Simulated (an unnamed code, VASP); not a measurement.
# GaAs in two plane-wave programs

Aim: how closely do two programs agree when they are given the same cell, functional and k mesh? The cell is taken from a series of runs on this material, whose earlier steps may have relaxed, scaled, displaced or heated it; both programs get it as it stands.

Calculated with the unnamed code; plane waves, with VASP 6.6.1 beside it; PBE.

### 1. Starting point

It takes space group I-4m2 (No. 119, tetragonal). The conventional cell has a = 4.051 Å, b = 4.051 Å, c = 5.803 Å, α = 90.00°, β = 90.00°, γ = 90.00°. Nearest to Ga lie 4 As at 2.49 Å. Nearest to As lie 4 Ga at 2.49 Å. Farther neighbours are not listed.

Structure file:

```xyz
2
Lattice="0.0000 2.8647 2.9017 2.8647 0.0000 2.9017 2.8647 2.8647 0.0000" Properties=species:S:1:pos:R:3 pbc="T T T"
Ga    0.0000    0.0000    0.0000
As    4.2970    4.2970    4.3525
```

### 2. VASP: zone-centre phonons, PBE, pair 1

Second derivatives magnify differences that forces hide, and they need a tight electronic threshold.

Lines of VASP's logs that name or quote its potential files are left out.

INCAR reads:

```
SYSTEM = GaAs
PREC = Accurate
ENCUT = 500
EDIFF = 1E-08
NELM = 120
ISMEAR = 0
SIGMA = 0.02
LREAL = .FALSE.
ALGO = Normal
GGA = PE
NBANDS = 15
LORBIT = 11
LWAVE = .FALSE.
LCHARG = .FALSE.
ISIF = 2
IBRION = 8
LASPH = .TRUE.
GGA_COMPAT = .FALSE.
EFERMI = MIDGAP
KPAR = 2
```

POSCAR reads:

```
GaAs
1.0
    0.0000000000      2.8646607477      2.9016766522
    2.8646607477      0.0000000000      2.9016766522
    2.8646607477      2.8646607477      0.0000000000
Ga As
1 1
Direct
    0.0000000000      0.0000000000      0.0000000000
    0.7500000000      0.7500000000      0.7500000000
```

KPOINTS reads:

```
Automatic mesh
0
Gamma
12 12 12
0 0 0
```

PAW data sets: Ga_d and As (PBE family, release 64).

On the command line:

```sh
> mpirun -np 2 vasp_std
```

Numbers of over 12 decimals in the logs are rounded to 6 here.

The log of the run:

```text
[banner, memory and clock lines left out]
running    2 mpi-ranks, on    1 nodes
 distrk:  each k-point on    1 cores,    2 groups
 distr:  one band on    1 cores,    1 groups

 POSCAR found type information on POSCAR GaAs
 POSCAR found :  2 types and       2 ions
 LDA part: xc-table for (Slater+PW92), standard interpolation
 POSCAR, INCAR and KPOINTS ok, starting setup
 FFT: planning ... GRIDC
 FFT: planning ... GRID_SOFT
 FFT: planning ... GRID
 WAVECAR not read
 entering main loop
       N       E                     dE             d eps       ncg     rms          rms(c)
DAV:   1     0.829283465853E+02    0.82928E+02   -0.88509E+03  4953   0.158E+03
DAV:   2    -0.188497816256E+01   -0.84813E+02   -0.81306E+02  5534   0.316E+02
DAV:   3    -0.832269302480E+01   -0.64377E+01   -0.64136E+01  6031   0.693E+01
DAV:   4    -0.842261744907E+01   -0.99924E-01   -0.99908E-01  5830   0.970E+00
DAV:   5    -0.842412085421E+01   -0.15034E-02   -0.15034E-02  6248   0.106E+00    0.275E+00
DAV:   6    -0.829041566221E+01    0.13371E+00   -0.22306E-01  7537   0.797E+00    0.164E+00
DAV:   7    -0.827386269089E+01    0.16553E-01   -0.58637E-02  6282   0.175E+00    0.554E-01
DAV:   8    -0.827474098575E+01   -0.87829E-03   -0.96894E-03  5996   0.116E+00    0.922E-02
DAV:   9    -0.827514332564E+01   -0.40234E-03   -0.95735E-04  5968   0.397E-01    0.535E-02
DAV:  10    -0.827520795422E+01   -0.64629E-04   -0.68042E-05  6437   0.787E-02    0.289E-02
DAV:  11    -0.827526197940E+01   -0.54025E-04   -0.79746E-05  5548   0.671E-02    0.383E-03
DAV:  12    -0.827526235518E+01   -0.37578E-06   -0.12596E-06  6185   0.149E-02    0.156E-03
DAV:  13    -0.827526277646E+01   -0.42128E-06   -0.53431E-07  5891   0.543E-03    0.599E-04
DAV:  14    -0.827526277419E+01    0.22737E-08   -0.10348E-08  4981   0.117E-03
   1 F= -.82752628E+01 E0= -.82752628E+01  d E =-.163607E-07
 Linear response reoptimize wavefunctions to high precision
DAV:   1    -0.827526280471E+01   -0.30519E-07   -0.39430E-09  5800   0.543E-04
DAV:   2    -0.827526280472E+01   -0.14552E-10   -0.91506E-11  4139   0.744E-05
 Linear response DOF=           4
 Linear response progress:
  Degree of freedom:   1/  4
       N       E                     dE             d eps       ncg     rms          rms(c)
RMM:   1    -0.164340151863E+00   -0.16434E+00    0.71918E-02 18105   0.795E+00
RMM:   2    -0.163168596715E+00    0.11716E-02   -0.24562E-02 27549   0.134E+00    0.414E-02
RMM:   3    -0.163422405453E+00   -0.25381E-03   -0.35249E-03 28690   0.403E-01    0.262E-02
RMM:   4    -0.163240603297E+00    0.18180E-03   -0.17609E-03 30383   0.183E-01    0.895E-03
RMM:   5    -0.163215513386E+00    0.25090E-04   -0.56560E-05 30106   0.461E-02    0.406E-03
RMM:   6    -0.163227489014E+00   -0.11976E-04   -0.76381E-06 28749   0.184E-02    0.560E-04
RMM:   7    -0.163226221363E+00    0.12677E-05   -0.22281E-06 29849   0.764E-03    0.327E-04
RMM:   8    -0.163230131465E+00   -0.39101E-05   -0.51120E-07 28531   0.329E-03    0.710E-05
RMM:   9    -0.163230578386E+00   -0.44692E-06   -0.27034E-07 29850   0.143E-03    0.350E-05
RMM:  10    -0.163230962222E+00   -0.38384E-06   -0.12107E-07 29881   0.674E-04    0.183E-05
RMM:  11    -0.163231143657E+00   -0.18144E-06   -0.19144E-08 27954   0.313E-04    0.690E-06
RMM:  12    -0.163231148062E+00   -0.44054E-08   -0.24346E-09 30208   0.153E-04    0.323E-06
 first order change of Fermi-energy   0.45799E-04
 force on displaced ion       1 direction 1 :  -8.370  -0.000  -0.000
 Linear response progress:
  Degree of freedom:   2/  4
       N       E                     dE             d eps       ncg     rms          rms(c)
RMM:   1    -0.164490250325E+00   -0.16449E+00    0.64338E-02 10639   0.788E+00
RMM:   2    -0.163467159075E+00    0.10231E-02   -0.26225E-02 15963   0.131E+00    0.413E-02
RMM:   3    -0.163464261202E+00    0.28979E-05   -0.32519E-03 16741   0.401E-01    0.263E-02
RMM:   4    -0.163266196093E+00    0.19807E-03   -0.11898E-03 17664   0.178E-01    0.922E-03
RMM:   5    -0.163294674091E+00   -0.28478E-04   -0.45162E-05 17458   0.447E-02    0.393E-03
RMM:   6    -0.163305585306E+00   -0.10911E-04   -0.62998E-06 16827   0.177E-02    0.557E-04
RMM:   7    -0.163304953049E+00    0.63226E-06   -0.95317E-07 17274   0.732E-03    0.319E-04
RMM:   8    -0.163308408436E+00   -0.34554E-05   -0.85841E-07 16656   0.321E-03    0.676E-05
RMM:   9    -0.163308848961E+00   -0.44053E-06   -0.15299E-07 17326   0.140E-03    0.308E-05
RMM:  10    -0.163309263145E+00   -0.41418E-06   -0.59393E-08 17197   0.652E-04    0.124E-05
RMM:  11    -0.163309325281E+00   -0.62136E-07   -0.25978E-08 16435   0.304E-04    0.258E-06
RMM:  12    -0.163309299713E+00    0.25569E-07   -0.11684E-08 17744   0.150E-04    0.506E-06
RMM:  13    -0.163309375616E+00   -0.75903E-07   -0.18007E-08 17109   0.736E-05    0.159E-06
RMM:  14    -0.163309386675E+00   -0.11059E-07   -0.50781E-09 17561   0.388E-05    0.907E-07
RMM:  15    -0.163309394160E+00   -0.74854E-08   -0.90505E-10 15853   0.220E-05    0.284E-07
 first order change of Fermi-energy  -0.20002E-05
 force on displaced ion       1 direction 3 :  -0.000  -0.000  -8.392
 Linear response progress:
  Degree of freedom:   3/  4
       N       E                     dE             d eps       ncg     rms          rms(c)
RMM:   1    -0.443178519454E-01   -0.44318E-01    0.62989E-02 32054   0.141E+00
RMM:   2    -0.435119125337E-01    0.80594E-03   -0.37318E-03 25444   0.359E-01    0.776E-02
RMM:   3    -0.435146091335E-01   -0.26966E-05   -0.28819E-04 28855   0.114E-01    0.442E-02
RMM:   4    -0.437586320111E-01   -0.24402E-03   -0.50124E-05 28912   0.524E-02    0.425E-03
RMM:   5    -0.437706894416E-01   -0.12057E-04   -0.41841E-06 29315   0.145E-02    0.226E-03
RMM:   6    -0.437598765547E-01    0.10813E-04   -0.83562E-07 27837   0.532E-03    0.487E-04
RMM:   7    -0.437589503646E-01    0.92619E-06   -0.10049E-07 29235   0.190E-03    0.153E-04
RMM:   8    -0.437587549846E-01    0.19538E-06   -0.24415E-08 28355   0.788E-04    0.472E-05
RMM:   9    -0.437586935000E-01    0.61485E-07   -0.24930E-09 28819   0.300E-04    0.784E-06
RMM:  10    -0.437586171900E-01    0.76310E-07   -0.28993E-09 28879   0.109E-04    0.426E-06
RMM:  11    -0.437586230268E-01   -0.58368E-08   -0.19872E-09 28494   0.450E-05    0.148E-06
 first order change of Fermi-energy  -0.12688E-04
 force on displaced ion       2 direction 1 :  -8.391  -0.000  -0.000
 Linear response progress:
  Degree of freedom:   4/  4
       N       E                     dE             d eps       ncg     rms          rms(c)
RMM:   1    -0.443405450547E-01   -0.44341E-01    0.63918E-02 18375   0.143E+00
RMM:   2    -0.435667928059E-01    0.77375E-03   -0.37703E-03 14957   0.356E-01    0.786E-02
RMM:   3    -0.435770317323E-01   -0.10239E-04   -0.28670E-04 16913   0.113E-01    0.447E-02
RMM:   4    -0.438301341735E-01   -0.25310E-03   -0.50896E-05 16922   0.525E-02    0.428E-03
RMM:   5    -0.438411971462E-01   -0.11063E-04   -0.41870E-06 17300   0.145E-02    0.229E-03
RMM:   6    -0.438293527897E-01    0.11844E-04   -0.78149E-07 16353   0.526E-03    0.487E-04
RMM:   7    -0.438288452406E-01    0.50755E-06   -0.99716E-08 17107   0.188E-03    0.166E-04
RMM:   8    -0.438286232750E-01    0.22197E-06   -0.22628E-08 16629   0.784E-04    0.471E-05
RMM:   9    -0.438285570573E-01    0.66218E-07   -0.21090E-09 16808   0.294E-04    0.757E-06
RMM:  10    -0.438284899927E-01    0.67065E-07   -0.81456E-10 16991   0.105E-04    0.394E-06
RMM:  11    -0.438284957742E-01   -0.57815E-08   -0.20823E-10 16648   0.443E-05    0.139E-06
 first order change of Fermi-energy   0.80746E-03
 force on displaced ion       2 direction 3 :  -0.000  -0.000  -8.398
 Linear response finished
```

Parts of OUTCAR (step 2):

```text
ion  position               nearest neighbor table
   1  0.000  0.000  0.000-   2 2.49   2 2.49   2 2.49   2 2.49
   2  0.750  0.750  0.750-   1 2.49   1 2.49   1 2.49   1 2.49

  LATTYP: Found a body centered tetragonal cell.
 ALAT       =     4.0512420810
 C/A-ratio  =     1.4324874170

 Subroutine GETGRP returns: Found  8 space group operations
 (whereof  8 operations were pure point group operations)

The static configuration has the point symmetry D_2d.

 Found    163 irreducible k-points:

   k-points           NKPTS =    163   k-points in BZ     NKDIM =    163   number of bands    NBANDS=     15

   dimension x,y,z NGX =    30 NGY =   30 NGZ =   30
   dimension x,y,z NGXF=    60 NGYF=   60 NGZF=   60

   ENCUT  =  500.0 eV  36.75 Ry    6.06 a.u.   7.43  7.43  7.39*2*pi/ulx,y,z

   NELECT =      18.0000    total number of electrons

 k-points in reciprocal lattice and weights: Automatic mesh
   0.00000000  0.00000000  0.00000000       0.001
   0.08333333  0.00000000  0.00000000       0.005
   0.16666667  0.00000000  0.00000000       0.005
   0.25000000 -0.00000000  0.00000000       0.005
   0.33333333 -0.00000000  0.00000000       0.005
   0.41666667  0.00000000  0.00000000       0.005
   0.50000000 -0.00000000  0.00000000       0.002
   0.08333333  0.08333333  0.00000000       0.001
   0.16666667  0.08333333  0.00000000       0.005
[...]
-0.33333333  0.16666667  0.50000000       0.002
  -0.25000000  0.25000000  0.50000000       0.001

 average (electrostatic) potential at core
       1 -66.8081       2 -50.7702

  Total        0.0435623      0.0435623     -0.1810826      0.0000000     -0.0000000      0.0000000
  in kB        1.4655344      1.4655344     -6.0920293      0.0000000     -0.0000000      0.0000000
  external PRESSURE =      -1.0536535 kB  Pullay stress =       0.0000000 kB

  energy-cutoff  :      500.00
  volume of cell :       47.62
      direct lattice vectors                 reciprocal lattice vectors
     0.000000000  2.864660748  2.901676652    -0.174540738  0.174540738  0.172314169
     2.864660748  0.000000000  2.901676652     0.174540738 -0.174540738  0.172314169
     2.864660748  2.864660748  0.000000000     0.174540738  0.174540738 -0.172314169

 POSITION                                       TOTAL-FORCE (eV/Angst)
 -----------------------------------------------------------------------------------
      0.00000      0.00000      0.00000        -0.000000     -0.000000     -0.000000
      4.29699      4.29699      4.35251         0.000000      0.000000      0.000000
 -----------------------------------------------------------------------------------
    total drift:                               -0.000001     -0.000001      0.000001

 Eigenvectors and eigenvalues of the dynamical matrix
 ----------------------------------------------------

   1 f  =    7.537212 THz    47.357697 2PiTHz  251.414317 cm-1    31.171388 meV
             X         Y         Z           dx          dy          dz
      0.000000  0.000000  0.000000     0.000000    0.000000    0.719574
      4.296991  4.296991  4.352515     0.000000    0.000000   -0.694416

   2 f  =    7.530621 THz    47.316286 2PiTHz  251.194469 cm-1    31.144131 meV
             X         Y         Z           dx          dy          dz
      0.000000  0.000000  0.000000    -0.719277   -0.000000    0.000000
      4.296991  4.296991  4.352515     0.694723   -0.000000    0.000000

   3 f  =    7.530621 THz    47.316286 2PiTHz  251.194469 cm-1    31.144131 meV
             X         Y         Z           dx          dy          dz
      0.000000  0.000000  0.000000     0.000000   -0.719277    0.000000
      4.296991  4.296991  4.352515     0.000000    0.694723    0.000000

   4 f/i=    0.001397 THz     0.008775 2PiTHz    0.046583 cm-1     0.005776 meV
             X         Y         Z           dx          dy          dz
      0.000000  0.000000  0.000000     0.000000    0.000000   -0.694416
      4.296991  4.296991  4.352515     0.000000    0.000000   -0.719574

   5 f/i=    0.004612 THz     0.028980 2PiTHz    0.153851 cm-1     0.019075 meV
             X         Y         Z           dx          dy          dz
      0.000000  0.000000  0.000000     0.362297    0.592775    0.000000
      4.296991  4.296991  4.352515     0.375101    0.613725    0.000000

   6 f/i=    0.004612 THz     0.028980 2PiTHz    0.153851 cm-1     0.019075 meV
             X         Y         Z           dx          dy          dz
      0.000000  0.000000  0.000000    -0.592775    0.362297    0.000000
      4.296991  4.296991  4.352515    -0.613725    0.375101    0.000000

 ELASTIC MODULI CONTR FROM IONIC RELAXATION (kBar)
 Direction    XX          YY          ZZ          XY          YZ          ZX
 --------------------------------------------------------------------------------
 XX           0.0000      0.0000      0.0000      0.0000      0.0000      0.0000
 YY           0.0000      0.0000      0.0000      0.0000      0.0000      0.0000
 ZZ           0.0000      0.0000      0.0000      0.0000      0.0000      0.0000
 XY           0.0000      0.0000      0.0000   -135.5377      0.0000     -0.0000
 YZ           0.0000      0.0000      0.0000      0.0000   -142.0518      0.0000
 ZX           0.0000      0.0000      0.0000     -0.0000      0.0000   -126.0884
 --------------------------------------------------------------------------------
```

### 3. The unnamed code: zone-centre phonons, PBE, pair 1

The unnamed code runs on its PAW soft_1 files.

The same cell, functional, mesh and smearing now go to the unnamed code, which takes its cutoff from its data sets.

input.yaml reads:

```yaml
crystal:
  lattice:
    - [0.0, 2.8646607477, 2.9016766522]
    - [2.8646607477, 0.0, 2.9016766522]
    - [2.8646607477, 2.8646607477, 0.0]
  atoms:
    - { symbol: Ga, position: [0.0, 0.0, 0.0] }
    - { symbol: As, position: [0.75, 0.75, 0.75] }
kpoints:
  mp_grid: { grid: [12, 12, 12] }
hamiltonian:
  xc: pbe
  pseudopotentials: { kind: paw, paw: { folder: soft_1 } }
scf:
  occupations: { method: gaussian, width: 0.02 }
output:
  eigenvalues: true
phonons:
  method: dfpt
```

On the command line:

```sh
> dft run input.yaml --threads 4 --pin off --max-ram 10240MiB --backend cpu --events-out ev --progress --plain --runs-dir out
```

The log of the run:

```text
zone centre: on kpoints.mp_grid the ground state, and the responses unless they are solved on pairs of k-points, stand on 280 of the mesh's 1728 k-points, reduced under 4 symmetry operations, with k and −k counted as one. Each operation leaves every solved displacement unchanged or reverses it
Engine: dft, aarch64-unknown-linux-gnu
Pseudopotentials: kind: paw
Pseudopotential: Ga, paw, valence charge 13, recommended cutoff 420 eV (normal), soft_1/Ga.paw
Pseudopotential: As, paw, valence charge 15, recommended cutoff 420 eV (normal), soft_1/As.paw
Functional definition: PBE
  parameter kappa = 0.804
  parameter beta = 0.066725
  exchange = pbe_x(kappa = kappa, mu = beta*pi^2/3)
  correlation = pbe_c(beta = beta)
Crystal: 2 atoms, lattice volume = 47.624 Å³
Basis set: ecut = 420 eV, 941 PW (Γ), exchange–correlation on 60×60×60 points (8 copies of the dense FFT grid, shifted against one another)
Bands: 18, of which v1, the nominal top of the filled ones, is band 14 counted from 1 (13 counted from 0)
Symmetry: 8 space group operations
k-points: 280 of 1728 (irreducible under 4 space group operations, time reversal used)
Non-local potential: Ga, projectors of the file, l = 0: 2, l = 1: 2, l = 2: 3, l = 3: 1
Non-local potential: As, projectors of the file, l = 0: 2, l = 1: 2, l = 2: 3, l = 3: 1
PAW form: soft (Blöchl's): semilocal exchange-correlation on the pseudo side does not see the compensation charge
PAW one-centre angular grid: Ga, 590 points (default); XC on 64 Gauss nodes
PAW one-centre angular grid: As, 590 points (default); XC on 64 Gauss nodes
Initial density: superposition of atomic densities (chi_scale 0.1, normalization cell, long waves kept (reshape's long-wave potential 0.00 eV rms))
Initial wavefunctions: pseudopotential atomic-orbital guess
Functional: x = pbe(κ = 0.804, μ = 0.219515), c = pbe(β = 0.066725)
SCF iter   1: F=—  HF=-8639.953610 eV  |F-HF|=—  |Δ(HF+E_count)|=         —  Δρ=4.19e-2  dr2=4.59e-1  ethr=3.10e-3  ⟨swp⟩=6.0  Hψ=23849  notcnv=0
preconditioner: auto → none  [insulator: Δε(μ)=0.105 eV  Ē_g=15.488 eV  σ=0.020 eV  W_gap=1.00  n_scr=14 (ndim 8)  ℏωp=22.8 eV  f_vac=0.006  D(μ)=0.00/eV (n_scr^D=0)  ε∞_Penn≈3.2]
SCF iter   2: F=—  HF=-8639.885699 eV  |F-HF|=—  |Δ(HF+E_count)|=   6.79e-2  Δρ=1.79e-2  dr2=8.53e-2  ethr=1.64e-3  ⟨swp⟩=2.0  Hψ=8399  notcnv=0
SCF iter   3: F=—  HF=-8639.880985 eV  |F-HF|=—  |Δ(HF+E_count)|=   4.71e-3  Δρ=6.09e-3  dr2=1.13e-2  ethr=3.05e-4  ⟨swp⟩=2.0  Hψ=8686  notcnv=0
SCF iter   4: F=—  HF=-8639.871923 eV  |F-HF|=—  |Δ(HF+E_count)|=   9.06e-3  Δρ=8.62e-4  dr2=1.20e-4  ethr=4.05e-5  ⟨swp⟩=3.0  Hψ=9342  notcnv=0
SCF iter   5: F=—  HF=-8639.872009 eV  |F-HF|=—  |Δ(HF+E_count)|=   8.59e-5  Δρ=2.38e-4  dr2=2.06e-5  ethr=4.27e-7  ⟨swp⟩=2.0  Hψ=8961  notcnv=0
SCF iter   6: F=—  HF=-8639.872009 eV  |F-HF|=—  |Δ(HF+E_count)|=   7.06e-7  Δρ=6.85e-5  dr2=1.29e-6  ethr=7.37e-8  ⟨swp⟩=2.0  Hψ=8960  notcnv=0
SCF iter   7: F=—  HF=-8639.872010 eV  |F-HF|=—  |Δ(HF+E_count)|=   4.38e-7  Δρ=1.01e-5  dr2=3.64e-8  ethr=4.61e-9  ⟨swp⟩=2.0  Hψ=8960  notcnv=0
SCF iter   8: F=—  HF=-8639.872010 eV  |F-HF|=—  |Δ(HF+E_count)|=   6.11e-8  Δρ=2.51e-6  dr2=2.05e-9  ethr=1.30e-10  ⟨swp⟩=2.0  Hψ=8961  notcnv=0
SCF iter   9: F=—  HF=-8639.872010 eV  |F-HF|=—  |Δ(HF+E_count)|=   1.08e-9  Δρ=5.27e-7  dr2=1.11e-10  ethr=7.31e-12  ⟨swp⟩=2.0  Hψ=8961  notcnv=0
SCF iter  10: F=-8639.872010 eV  HF=-8639.872010 eV  |F-HF|=0.00e0  |Δ(HF+E_count)|=  4.13e-10  Δρ=1.30e-8  dr2=5.18e-14  ethr=1.00e-12  ⟨swp⟩=6.0  Hψ=22770  notcnv=0
SCF 1 converged in 10 iterations: F = -8639.872010 eV  dr2 = 5.18e-14
  greatest PAW one-centre occupation: 0.999 electrons in one spin orbital (limit 2), on the As atom at site 1 (counted from 0), in its partial waves of l = 2
DFPT response loops at Γ: preconditioner auto → Kerker (q_TF=auto, 2.497 Å⁻¹) (partly filled bands, converged f_vac=0.095); β = 1.00, the filter's whole step (`scf.mixing.beta` (0.50) is not read by the response loops under this deck's `scf.mixing.preconditioner`; to damp them name `kerker` or `kerker_dos`, under which they read `scf.mixing.beta`, and type it under 1.00, their step now; both keys bind the ground state too); Broyden in place of MSR1
SCF converged after 10 iterations
Free energy (F): -8639.872010 eV
Harris-Foulkes:  -8639.872010 eV  (|F-HF|=0.00e0)
Internal energy: -8639.872010 eV  (E = F + TS)
E sigma→0 (E₀):  -8639.872010 eV
Entropy (-TS):   -0.000000 eV (-0.000 meV/atom)
Fermi energy:    7.318461 eV
--- Per-component energies (eV) ---
  E_band       = -335.726258
  E_kinetic    = 208.506437
  E_local      = -3734.435558  (includes V_loc(G=0)·N_el)
  E_nonlocal   = -486.493543
  E_hartree    = 2162.309234
  E_xc         = -133.294332
  E_vxc        = -129.134662  (∫ρ·V_xc dr)
  E_paw        = -4004.663358  (= ΣΔE_a)
  E_vpaw       = -518.787168  (= ΣTr[D̂ρ^β])
  E_aug_tail   = -0.000228  (compensation charges beyond the density's cutoff)
  E_ewald      = -2651.800662
  E_smearing   = -0.000000  (= −TS)
  E_closure    = 0.000000  (closes the sum)
  Σ components = -8639.872010   (vs F -8639.872010, Δ=0.00e0)
--- Band table (eV; the first three rows and the last of 280) ---
  k-point 0: bands = [... 10 lower, -5.1204, 7.1922, 7.2642, 7.2642, 7.3703, 10.9546, 10.9546, 10.9894]
  k-point 1: bands = [... 10 lower, -5.0447, 5.9521, 7.1104, 7.1627, 8.3300, 11.0731, 11.1124, 11.1494]
  k-point 2: bands = [... 10 lower, -4.8245, 4.5410, 6.8584, 6.9221, 8.6616, 11.4741, 11.4756, 11.7759]
  k-point 279: bands = [... 10 lower, -2.8750, 0.6231, 4.8000, 4.8000, 8.8579, 9.0031, 16.9969, 16.9969]
--- Phonons (Γ-DFPT): 4 representative perturbations + reference, on 280 of 1728 k-points (Σ response iterations 12) ---
  k mesh reduced under 4 symmetry operations, with k and −k counted as one. Each operation leaves every solved displacement unchanged or reverses it
  ASR residual: 1.822e-5 → 0.000e0 eV/Å²; symmetrization residual: 3.536e-6 eV/Å²
  ASR residual per site (eV/Å²): 9.39e-6 1.82e-5
  Γ frequencies (cm⁻¹): 0.00 0.00 0.00 250.51 250.51 250.62
  non-analytic LO–TO correction: not included (Born effective charges unavailable; polar crystals: no LO–TO splitting at Γ)
```

The job ended after 30 s (4 threads of Arm Neoverse V2, shared host; peak memory 0.98 GiB).

The column dr2 measures how far the density is from self-consistency, as an energy; F and HF (Harris–Foulkes) agree once it is small.

(Part 1 of 2 ends here.)

[Lines on the potential files, build, host, timing and source positions are cut from VASP's logs without a mark.]

[Logs are printed without paths, hosts, clocks, repeated set-up lines and the standing remarks that a program may print on its own settings, such as how far it seeks lower states.]

[Hosts, paths, dates, database ids (printed as entryN), source tags and the programs' standing remarks are cut or masked in the printed files.]

[VASP runs that did not converge can be left out without a line of their own.]
